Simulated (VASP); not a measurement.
# Sr2Ir (Fm-3m) in VASP: notebook, part 2 of 2

VASP 6.6.1.

### 3 Single point, PBEsol

This run uses another cell than the first one, of 29.75 Å³/atom, 1.029 times its volume.

Input file INCAR:

```
SYSTEM = Sr2Ir
PREC = Accurate
ENCUT = 520
EDIFF = 1E-6
ISMEAR = 1
SIGMA = 0.1
LREAL = .FALSE.
LASPH = .TRUE.
NELM = 60
ALGO = Normal
ISIF = 2
LWAVE = .FALSE.
LCHARG = .FALSE.
GGA = PS
NBANDS = 22
```

Input file KPOINTS:

```
Automatic mesh
0
G
  6 6 6
  0 0 0
```

Input file POSCAR:

```
Sr2Ir
1.0
    0.0000000000      3.5468338927      3.5468338927
    3.5468338927      0.0000000000      3.5468338927
    3.5468338927      3.5468338927      0.0000000000
Sr Ir
2 1
Direct
    0.7500000000      0.7500000000      0.7500000000
    0.2500000000      0.2500000000      0.2500000000
    0.0000000000      0.0000000000      0.0000000000
```

Potentials or basis: VASP PAW PBE potentials, release 64 (Sr_sv, Ir).

Command:

```sh
cat potpaw_PBE.64/Sr_sv/POTCAR potpaw_PBE.64/Ir/POTCAR > POTCAR
mpirun -np 1 vasp_std > vasp.out
```

OUTCAR:

```text
SYSTEM = Sr2Ir
   PREC = Accurate
   ENCUT = 520
   EDIFF = 1E-6
   ISMEAR = 1
   LREAL = .FALSE.
   LASPH = .TRUE.
   NELM = 60
   ISIF = 2
   GGA = PS

 ion  position               nearest neighbor table
   1  0.750  0.750  0.750-   3 3.07   3 3.07   3 3.07   3 3.07   2 3.55   2 3.55   2 3.55   2 3.55
                             2 3.55   2 3.55
   2  0.250  0.250  0.250-   3 3.07   3 3.07   3 3.07   3 3.07   1 3.55   1 3.55   1 3.55   1 3.55
                             1 3.55   1 3.55
   3  0.000  0.000  0.000-   1 3.07   1 3.07   1 3.07   1 3.07   2 3.07   2 3.07   2 3.07   2 3.07

  LATTYP: Found a face centered cubic cell.
 ALAT       =     7.0936677854

  Lattice vectors:

 A1 = (   0.0000000000,   3.5468338927,   3.5468338927)
 A2 = (   3.5468338927,   0.0000000000,   3.5468338927)
 A3 = (   3.5468338927,   3.5468338927,   0.0000000000)

Analysis of symmetry for initial positions (statically):
=====================================================================
 Subroutine PRICEL returns:
 Original cell was already a primitive cell.

 Routine SETGRP: Setting up the symmetry group for a
 face centered cubic supercell.

 Subroutine GETGRP returns: Found 48 space group operations
 (whereof 48 operations were pure point group operations)
 out of a pool of 48 trial point group operations.

The static configuration has the point symmetry O_h .

Analysis of symmetry for dynamics (positions and initial velocities):
=====================================================================
 Subroutine PRICEL returns:
 Original cell was already a primitive cell.

 Routine SETGRP: Setting up the symmetry group for a
 face centered cubic supercell.

 Subroutine GETGRP returns: Found 48 space group operations
 (whereof 48 operations were pure point group operations)
 out of a pool of 48 trial point group operations.

The dynamic configuration has the point symmetry O_h .

 Subroutine INISYM returns: Found 48 space group operations
 (whereof 48 operations are pure point group operations),
 and found     1 'primitive' translations

[... 108 lines left out ...]
  volume/ion in A,a.u.               =      29.75       200.74
  Fermi-wavevector in a.u.,A,eV,Ry     =   1.125529  2.126941 17.236068  1.266815
  Thomas-Fermi vector in A             =   2.262206
   LORBIT       =      0    0 simple, 1 ext, 2 COOP (PROOUT), +10 PAW based schemes
   GGA     = PS    functional components
   LHFCALC =     F    Hartree Fock is set to
   AEXX    =    0.0000 exact exchange contribution
   IVDW    =     0    specifies the selected vdW correction
   LEPSILON=     F    determine dielectric tensor
   LRPA    =     F    only Hartree local field effects (RPA)
 non-spin polarized calculation
 Methfessel and Paxton  Order N= 1 SIGMA  =   0.10
  energy-cutoff  :      520.00
  volume of cell :       89.24
 maximum number of plane-waves:      2424
 NGX is ok and might be reduce to    40
   NGX = 19   NGY = 19   NGZ = 19

 number of electron      29.0000000 magnetization

 Free energy of the ion-electron system (eV)
  ---------------------------------------------------
  ext. energy  EPLUGINS =         0.00000000
  ---------------------------------------------------
  free energy    TOTEN  =       -13.55160596 eV

  energy without entropy =      -13.55010190  energy(sigma->0) =      -13.55110461

 E-fermi :   2.9844     XC(G=0):  -9.5169

 val. band max:        2.8920795369   @ k =   0.3333   0.1667   0.0000
 cond. band min:       2.9901888819   @ k =  -0.3333   0.1667   0.0000
 fundamental gap:      0.0981093451
 Fermi energy:         2.9843989397

 k-point     1 :       0.0000    0.0000    0.0000
  band No.  band energies     occupation
      1     -31.8634      2.00000
      2     -31.7061      2.00000
      3     -14.1606      2.00000
      4     -14.1606      2.00000
      5     -14.1606      2.00000
      6     -13.6711      2.00000
[... 389 lines left out ...]
     21       7.6914      0.00000
     22       7.8894      0.00000

------------------------ aborting loop because EDIFF is reached ----------------------------------------

  FORCE on cell =-STRESS in cart. coord.  units (eV):
  Direction    XX          YY          ZZ          XY          YZ          ZX
  --------------------------------------------------------------------------------------
  -------------------------------------------------------------------------------------
  Total        0.4908658      0.4908658      0.4908658     -0.0000000      0.0000000     -0.0000000
  in kB        8.8129408      8.8129408      8.8129408     -0.0000000      0.0000000     -0.0000000
  external PRESSURE =       8.8129408 kB  Pullay stress =       0.0000000 kB

 VOLUME and BASIS-vectors are now :
 -----------------------------------------------------------------------------
  energy-cutoff  :      520.00
  volume of cell :       89.24
      direct lattice vectors                 reciprocal lattice vectors
     0.000000000  3.546833893  3.546833893    -0.140970797  0.140970797  0.140970797
     3.546833893  0.000000000  3.546833893     0.140970797 -0.140970797  0.140970797
     3.546833893  3.546833893  0.000000000     0.140970797  0.140970797 -0.140970797

 POSITION                                       TOTAL-FORCE (eV/Angst)
 -----------------------------------------------------------------------------------
      5.32025      5.32025      5.32025         0.000000      0.000000      0.000000
      1.77342      1.77342      1.77342        -0.000000      0.000000     -0.000000
      0.00000      0.00000      0.00000         0.000000     -0.000000      0.000000
 -----------------------------------------------------------------------------------
    total drift:                               -0.000000     -0.000000      0.000000

  FREE ENERGIE OF THE ION-ELECTRON SYSTEM (eV)
  ---------------------------------------------------
  free  energy   TOTEN  =       -13.5516059588 eV

  energy  without entropy=      -13.5501019032  energy(sigma->0) =      -13.55110461
```

OSZICAR:

```text
N       E                     dE             d eps       ncg     rms          rms(c)
DAV:   1     0.198133674288E+03    0.19813E+03   -0.13026E+04   704   0.117E+03
DAV:   2     0.409139387937E+01   -0.19404E+03   -0.17776E+03   726   0.301E+02
DAV:   3    -0.128303948783E+02   -0.16922E+02   -0.16392E+02  1112   0.742E+01
DAV:   4    -0.139081997644E+02   -0.10778E+01   -0.10683E+01  1044   0.158E+01
DAV:   5    -0.139303389485E+02   -0.22139E-01   -0.22130E-01  1008   0.187E+00    0.265E+01
DAV:   6    -0.136764497203E+02    0.25389E+00   -0.49964E-01  1022   0.282E+00    0.174E+01
DAV:   7    -0.137320651201E+02   -0.55615E-01   -0.17452E+00  1062   0.838E+00    0.341E+00
DAV:   8    -0.135494458777E+02    0.18262E+00   -0.79105E-01   940   0.439E+00    0.881E-01
DAV:   9    -0.135515535110E+02   -0.21076E-02   -0.22024E-02  1054   0.560E-01    0.565E-01
DAV:  10    -0.135517403044E+02   -0.18679E-03   -0.21795E-03   884   0.251E-01    0.127E-01
DAV:  11    -0.135516052622E+02    0.13504E-03   -0.67350E-04  1080   0.134E-01    0.374E-02
DAV:  12    -0.135516073688E+02   -0.21066E-05   -0.16237E-05   936   0.227E-02    0.166E-02
DAV:  13    -0.135516060395E+02    0.13293E-05   -0.10319E-05   812   0.123E-02    0.603E-03
DAV:  14    -0.135516059588E+02    0.80743E-07   -0.92702E-07   524   0.573E-03
   1 F= -.13551606E+02 E0= -.13551105E+02  d E =-.150406E-02
```

Run time: 32 s. Hardware: 1 thread of Intel Xeon Platinum 8559C (Emerald Rapids), shared host; peak memory 0.24 GiB.

Results:

| Property | Result |
| --- | --- |
| Free energy | -13.5516 eV |
| Pressure | 0.9 GPa |
| Band gap on the k mesh | none (metal or under the smearing width) |

Caveat: the PAW data sets were made with another functional, which shifts forces and pressure a little.

### 4 Single point, PBEsol

This run uses another cell than the first one, of 30.58 Å³/atom, 1.058 times its volume.

Input file INCAR:

```
  PREC = Accurate
  ENCUT = 520
  EDIFF = 1E-7
  ISMEAR = 1
  SIGMA = 0.1
  LREAL = F
  LASPH = T
  NELM = 100
  ALGO = Normal
  ISIF = 2
  LWAVE = F
  LCHARG = T
  GGA = PS
  LELF = T
  LVHAR = T
  NBANDS = 22
```

Input file KPOINTS:

```
Automatic mesh
0
Gamma
  6 6 6
```

Input file POSCAR:

```
Sr2Ir
1.0
    0.0000000000      3.5798295911      3.5798295911
    3.5798295911      0.0000000000      3.5798295911
    3.5798295911      3.5798295911      0.0000000000
Sr Ir
2 1
Direct
    0.7500000000      0.7500000000      0.7500000000
    0.2500000000      0.2500000000      0.2500000000
    0.0000000000      0.0000000000      0.0000000000
```

Potentials or basis: VASP PAW PBE potentials, release 64 (Sr_sv, Ir).

Command:

```sh
cat potpaw_PBE.64/Sr_sv/POTCAR potpaw_PBE.64/Ir/POTCAR > POTCAR
mpirun -np 1 vasp_std > vasp.out
```

OUTCAR:

```text
PREC = Accurate
   ENCUT = 520
   EDIFF = 1E-7
   ISMEAR = 1
   LREAL = F
   LASPH = T
   NELM = 100
   ISIF = 2
   GGA = PS

 ion  position               nearest neighbor table
   1  0.750  0.750  0.750-   3 3.10   3 3.10   3 3.10   3 3.10   2 3.58   2 3.58   2 3.58   2 3.58
                             2 3.58   2 3.58
   2  0.250  0.250  0.250-   3 3.10   3 3.10   3 3.10   3 3.10   1 3.58   1 3.58   1 3.58   1 3.58
                             1 3.58   1 3.58
   3  0.000  0.000  0.000-   1 3.10   1 3.10   1 3.10   2 3.10   2 3.10   2 3.10   2 3.10   1 3.10

[... 587 lines left out ...]
  FORCE on cell =-STRESS in cart. coord.  units (eV):
  Direction    XX          YY          ZZ          XY          YZ          ZX
  --------------------------------------------------------------------------------------
  -------------------------------------------------------------------------------------
  Total       -0.1856308     -0.1856308     -0.1856308      0.0000000      0.0000000      0.0000000
  in kB       -3.2414808     -3.2414808     -3.2414808      0.0000000      0.0000000      0.0000000
  external PRESSURE =      -3.2414808 kB  Pullay stress =       0.0000000 kB

 VOLUME and BASIS-vectors are now :
 -----------------------------------------------------------------------------
  energy-cutoff  :      520.00
  volume of cell :       91.75
      direct lattice vectors                 reciprocal lattice vectors
     0.000000000  3.579829591  3.579829591    -0.139671453  0.139671453  0.139671453
     3.579829591  0.000000000  3.579829591     0.139671453 -0.139671453  0.139671453
     3.579829591  3.579829591  0.000000000     0.139671453  0.139671453 -0.139671453

 POSITION                                       TOTAL-FORCE (eV/Angst)
 -----------------------------------------------------------------------------------
      5.36974      5.36974      5.36974         0.000000      0.000000      0.000000
      1.78991      1.78991      1.78991        -0.000000     -0.000000      0.000000
      0.00000      0.00000      0.00000         0.000000     -0.000000     -0.000000
 -----------------------------------------------------------------------------------
    total drift:                               -0.000000     -0.000000      0.000000

  FREE ENERGIE OF THE ION-ELECTRON SYSTEM (eV)
  ---------------------------------------------------
  free  energy   TOTEN  =       -13.5560546097 eV

  energy  without entropy=      -13.5537231644  energy(sigma->0) =      -13.55527746
```

OSZICAR:

```text
N       E                     dE             d eps       ncg     rms          rms(c)
DAV:   1     0.196329236081E+03    0.19633E+03   -0.13127E+04   712   0.116E+03
DAV:   2     0.364044866427E+01   -0.19269E+03   -0.17517E+03   740   0.300E+02
DAV:   3    -0.125270071715E+02   -0.16167E+02   -0.15745E+02  1120   0.725E+01
DAV:   4    -0.139063154876E+02   -0.13793E+01   -0.13717E+01  1092   0.171E+01
DAV:   5    -0.139321455696E+02   -0.25830E-01   -0.25828E-01   992   0.195E+00    0.254E+01
DAV:   6    -0.136815817548E+02    0.25056E+00   -0.55987E-01   984   0.299E+00    0.168E+01
DAV:   7    -0.137525761447E+02   -0.70994E-01   -0.18908E+00  1074   0.850E+00    0.326E+00
DAV:   8    -0.135536409276E+02    0.19894E+00   -0.86011E-01   934   0.444E+00    0.880E-01
DAV:   9    -0.135559696594E+02   -0.23287E-02   -0.24239E-02  1064   0.581E-01    0.604E-01
DAV:  10    -0.135562419268E+02   -0.27227E-03   -0.24897E-03   902   0.264E-01    0.177E-01
DAV:  11    -0.135560558394E+02    0.18609E-03   -0.89314E-04  1094   0.155E-01    0.529E-02
DAV:  12    -0.135560563362E+02   -0.49680E-06   -0.20255E-05   930   0.237E-02    0.109E-02
DAV:  13    -0.135560545556E+02    0.17806E-05   -0.17329E-05  1206   0.161E-02    0.772E-03
DAV:  14    -0.135560546067E+02   -0.51147E-07   -0.26767E-06   966   0.854E-03    0.134E-03
DAV:  15    -0.135560546097E+02   -0.29813E-08   -0.80149E-08   546   0.185E-03
   1 F= -.13556055E+02 E0= -.13555277E+02  d E =-.233145E-02
```

stdout:

```text
POSCAR found type information on POSCAR SrIr
 POSCAR found :  2 types and       3 ions
 scaLAPACK will be used
 -----------------------------------------------------------------------------
|                                                                             |
|                                                                             |
|     You enforced a specific xc type in the INCAR file but a different       |
|     I HOPE YOU KNOW WHAT YOU ARE DOING!                                     |
|                                                                             |
 -----------------------------------------------------------------------------

 LDA part: xc-table for (Slater+PW92), standard interpolation
 POSCAR, INCAR and KPOINTS ok, starting setup
 FFT: planning ... GRIDC
 FFT: planning ... GRID_SOFT
 FFT: planning ... GRID
 WAVECAR not read
 entering main loop
```

Wall time 39 s (1 thread of Intel Xeon Platinum 8559C (Emerald Rapids), shared host); peak memory 0.24 GiB.

Results:

| Quantity | Value |
| --- | --- |
| Free energy | -13.5561 eV |
| Pressure | -0.3 GPa |
| Band gap on the k mesh | none (metal or under the smearing width) |

Levels at points of the mesh, in eV from the Fermi level:
```csv
k point,band 11,band 12,band 13,band 14,band 15,band 16,band 17,band 18
"(0.00, 0.00, 0.00)",-1.66,-0.99,-0.99,-0.99,0.67,0.67,0.67,3.30
"(0.50, 0.00, 0.00)",-1.35,-1.35,-1.17,-1.17,-0.69,1.93,1.93,3.67
"(0.50, 0.50, 0.00)",-1.61,-1.20,-1.20,-0.95,-0.81,2.16,2.28,2.97
```

Caveat: the PAW data sets were made with another functional, which shifts forces and pressure a little. Spin-orbit coupling is left out, which matters for the levels of Ir.

### 5 The runs side by side

| cell | gap on the mesh (eV) | pressure (GPa) |
| --- | --- | --- |
| Fm-3m, 28.91 Å³/atom | none | 2.2 |
| Fm-3m, 29.75 Å³/atom | none | 0.9 |
| Fm-3m, 30.58 Å³/atom | none | -0.3 |

Alike in all rows: task single point; level PBEsol; potentials or basis VASP PAW PBE potentials, release 64 (Sr_sv, Ir); no spin polarisation; k mesh 6 × 6 × 6; cutoff (eV) 520; smearing methfessel-paxton 0.1 eV.

Every run on the cell as given and a fine mesh finds a metal.

Caveats: the PAW data sets were made with another functional, which shifts forces and pressure a little.

Total energies depend on the potentials used, so only differences within one code and one set of settings carry meaning.
